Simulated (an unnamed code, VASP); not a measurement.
# Cross-check of Ni3N between VASP and the unnamed code, part 2 of 2

Aim: how closely do two programs agree when they are given the same cell, functional and k mesh? The cell is taken from a series of runs on this material, whose earlier steps may have relaxed, scaled, displaced or heated it; both programs get it as it stands.

VASP 6.6.1 and the unnamed code.

So far: The structure; the unnamed code: relaxation of cell and atoms, PBE with D3(BJ); VASP: relaxation of cell and atoms, PBE with D3(BJ).

## Step 3: VASP: relaxation of cell and atoms, PBE with D3(BJ) (continued)

Level of this step: PBE with D3(BJ), no spin polarisation; plane waves and PAW (Ni, N) (VASP).

Numbers of over 12 decimals in the logs are rounded to 6 here.

From OUTCAR (step 3):

```text
ion  position               nearest neighbor table
   1  0.000  0.672  0.500-   8 1.87   7 1.87   6 2.59   6 2.59   3 2.59   3 2.59   5 2.60   4 2.60
                             2 2.64   2 2.64   4 2.67   5 2.67   4 2.67   5 2.67
   2  1.000  0.328  0.000-   7 1.87   8 1.87   4 2.59   4 2.59   5 2.59   5 2.59   3 2.60   6 2.60
                             1 2.64   1 2.64   6 2.67   3 2.67   6 2.67   3 2.67
   3  0.672  0.672  0.000-   7 1.87   8 1.87   4 2.59   4 2.59   1 2.59   1 2.59   2 2.60   6 2.60
                             5 2.64   5 2.64   6 2.67   2 2.67   6 2.67   2 2.67
   4  0.672  0.000  0.500-   8 1.87   7 1.87   3 2.59   3 2.59   2 2.59   2 2.59   5 2.60   1 2.60
                             6 2.64   6 2.64   1 2.67   5 2.67   1 2.67   5 2.67
   5  0.328  0.328  0.500-   8 1.87   7 1.87   6 2.59   6 2.59   2 2.59   2 2.59   1 2.60   4 2.60
                             3 2.64   3 2.64   4 2.67   1 2.67   4 2.67   1 2.67
   6  0.328  0.000  0.000-   7 1.87   8 1.87   1 2.59   1 2.59   5 2.59   5 2.59   2 2.60   3 2.60
                             4 2.64   4 2.64   3 2.67   2 2.67   2 2.67   3 2.67
   7  0.667  0.333  0.750-   6 1.87   3 1.87   5 1.87   2 1.87   4 1.87   1 1.87
   8  0.333  0.667  0.250-   1 1.87   5 1.87   3 1.87   4 1.87   6 1.87   2 1.87

  LATTYP: Found a hexagonal cell.
 ALAT       =     4.5797250000
 C/A-ratio  =     0.9233991124

 Subroutine GETGRP returns: Found 12 space group operations
 (whereof  6 operations were pure point group operations)

The static configuration has the point symmetry D_3 .
 The point group associated with its full space group is D_6 .

 Found     60 irreducible k-points:

   k-points           NKPTS =     60   k-points in BZ     NKDIM =     60   number of bands    NBANDS=     43

   dimension x,y,z NGX =    40 NGY =   40 NGZ =   36
   dimension x,y,z NGXF=    80 NGYF=   80 NGZF=   72

   ENCUT  =  600.0 eV  44.10 Ry    6.64 a.u.   9.15  9.15  8.45*2*pi/ulx,y,z

   NELECT =      70.0000    total number of electrons

 k-points in reciprocal lattice and weights: Automatic mesh
   0.00000000  0.00000000  0.00000000       0.002
   0.11111111 -0.00000000  0.00000000       0.009
   0.22222222 -0.00000000  0.00000000       0.009
   0.33333333 -0.00000000  0.00000000       0.009
   0.44444444 -0.00000000  0.00000000       0.009
   0.11111111  0.11111111  0.00000000       0.009
   0.22222222  0.11111111  0.00000000       0.019
   0.33333333  0.11111111  0.00000000       0.019
   0.44444444  0.11111111  0.00000000       0.009
[...]
0.33333333  0.22222222  0.50000000       0.019
   0.33333333  0.33333333  0.50000000       0.003

 Edisp (eV)   -3.09478

 average (electrostatic) potential at core
       1 -81.9540       2 -81.9540       3 -81.9540       4 -81.9540       5 -81.9540
       6 -81.9540       7 -61.3197       8 -61.3197

 E-fermi :   9.6341

 k-point     1 :       0.0000    0.0000    0.0000
  band No.  band energies     occupation
    ...
     30       8.8911      2.00000
     31       8.8911      2.00000
     32       8.9167      2.00000
     33       9.4774      1.97329
     34       9.4774      1.97329
     35      10.0163      0.00000
     36      10.3668      0.00000
     37      10.4412      0.00000
     38      10.4412      0.00000
     39      10.8336      0.00000
    ...

 k-point     2 :       0.1111   -0.0000    0.0000
  band No.  band energies     occupation
    ...
     30       8.9183      2.00000
     31       8.9270      2.00000
     32       8.9887      2.00000
     33       9.3931      1.99935
     34       9.4973      1.94690
     35       9.8276      0.00620
     36      10.3286      0.00000
     37      10.3601      0.00000
     38      10.6580      0.00000
     39      10.8460      0.00000
    ...

 k-point     3 :       0.2222   -0.0000    0.0000
  band No.  band energies     occupation
    ...
     31       8.9604      2.00000
     32       9.0504      2.00000
     33       9.2355      2.00000
     34       9.5679      1.65031
     35       9.5803      1.55305
     36      10.1075      0.00000
     37      10.3335      0.00000
     38      10.8206      0.00000
     39      10.9448      0.00000
     40      12.0979      0.00000
    ...

 Edisp (eV)   -3.09533

  Total       0.00500     0.00500     0.02134     0.00000     0.00000     0.00000
  in kB       0.10396     0.10396     0.44349     0.00000     0.00000     0.00000
  external pressure =        0.22 kB  Pullay stress =        0.00 kB

  energy-cutoff  :      600.00
  volume of cell :       77.10
      direct lattice vectors                 reciprocal lattice vectors
     4.572824931 -0.000000001 -0.000000000     0.218683202  0.126256784  0.000000000
    -2.286411967  3.960182367 -0.000000000     0.000000000  0.252513624  0.000000000
    -0.000000000  0.000000000  4.257252331     0.000000000  0.000000000  0.234893288

 POSITION                                       TOTAL-FORCE (eV/Angst)
 -----------------------------------------------------------------------------------
     -1.53781      2.66357      2.12863         0.002172     -0.003762      0.000000
      3.82422      1.29662     -0.00000        -0.002172      0.003762      0.000000
      1.53781      2.66357      4.25725        -0.002172     -0.003762      0.000000
      3.07562     -0.00000      2.12863        -0.004344      0.000000      0.000000
      0.74860      1.29662      2.12863         0.002172      0.003762     -0.000000
     -0.78921      3.96018      4.25725         0.004344     -0.000000      0.000000
      2.28641      1.32006      3.19294         0.000000      0.000000     -0.000000
     -0.00000      2.64012      1.06431         0.000000      0.000000      0.000000
 -----------------------------------------------------------------------------------
    total drift:                                0.000476      0.000056     -0.000260

  FREE ENERGIE OF THE ION-ELECTRON SYSTEM (eV)
  ---------------------------------------------------
  free  energy   TOTEN  =       -52.3106985529 eV

  energy  without entropy=      -52.2885221999  energy(sigma->0) =      -52.29961038

 reached required accuracy - stopping structural energy minimisation

 total charge
# of ion       s       p       d       tot
------------------------------------------
    1        0.441   0.571   8.453   9.465
    2        0.441   0.571   8.453   9.465
    3        0.441   0.571   8.453   9.465
    4        0.441   0.571   8.453   9.465
    5        0.441   0.571   8.453   9.465
    6        0.441   0.571   8.453   9.465
    7        1.247   2.456   0.000   3.703
    8        1.247   2.456   0.000   3.703
--------------------------------------------------
tot          5.140   8.340  50.717  64.197

[... 3 further parts left out ...]
```

This run has no spin polarisation, so a moment on Ni, if there is one, isn't seen. The run keeps the 12 symmetry operations of its start, so it cannot find a distortion of lower symmetry.

## Step 4: Differences

Known differences besides the potentials themselves: the data sets hold 118 valence electrons in the unnamed code (on its default PAW (the set named soft_2) files) and 70 in VASP; the cutoff is 420 eV in the unnamed code and 600 eV in VASP; the unnamed code adds a Pulay correction to the stress that steers its cell, VASP none. Total energies have different zeros and are not compared.

Compared:

```
                                         quantity  unnamed  VASP  difference
                                      volume (Å³)   77.04  77.10     -0.07 %
edge a after relaxation, in the typed setting (Å)   4.572  4.573     -0.02 %
edge c after relaxation, in the typed setting (Å)   4.256  4.257     -0.03 %
```

## Step 5: Outcome

```
difference in volume (relaxation of cell and atoms, PBE with D3(BJ)) : -0.069 %
```

What this shows: The difference in volume is -0.069 % (relaxation of cell and atoms, PBE with D3(BJ)), within the 1.2 % picked in this series as the mark of a large difference, as far as the stopping tolerances let one tell. The data sets hold unlike numbers of valence electrons (118 in the unnamed code and 70 in VASP), so part of the differences may come from the potentials. 1 further pair of this series is not shown here. How closely two codes agree says nothing of how well the functional describes the real material.

Run times and hardware (cell relaxation, PBE+D3(BJ), Ni3N, 8 atoms, k-mesh 9×9×8), on shared hosts:

| program | cutoff | hardware | wall time |
| --- | --- | --- | --- |
| VASP | 600 eV | 2 MPI ranks of AMD EPYC 9R45 (Zen 5) | not given |
| unnamed code | 420 eV | 4 threads of Arm Neoverse V1 | 63 s |

[Lines on the potential files, build, host, timing and source positions are cut from VASP's logs without a mark.]

[Logs are printed without paths, hosts, clocks, repeated set-up lines and the standing remarks that a program may print on its own settings, such as how far it seeks lower states.]

[Hosts, paths, dates, database ids (printed as entryN), source tags and the programs' standing remarks are cut or masked in the printed files.]

[VASP runs that did not converge can be left out without a line of their own.]
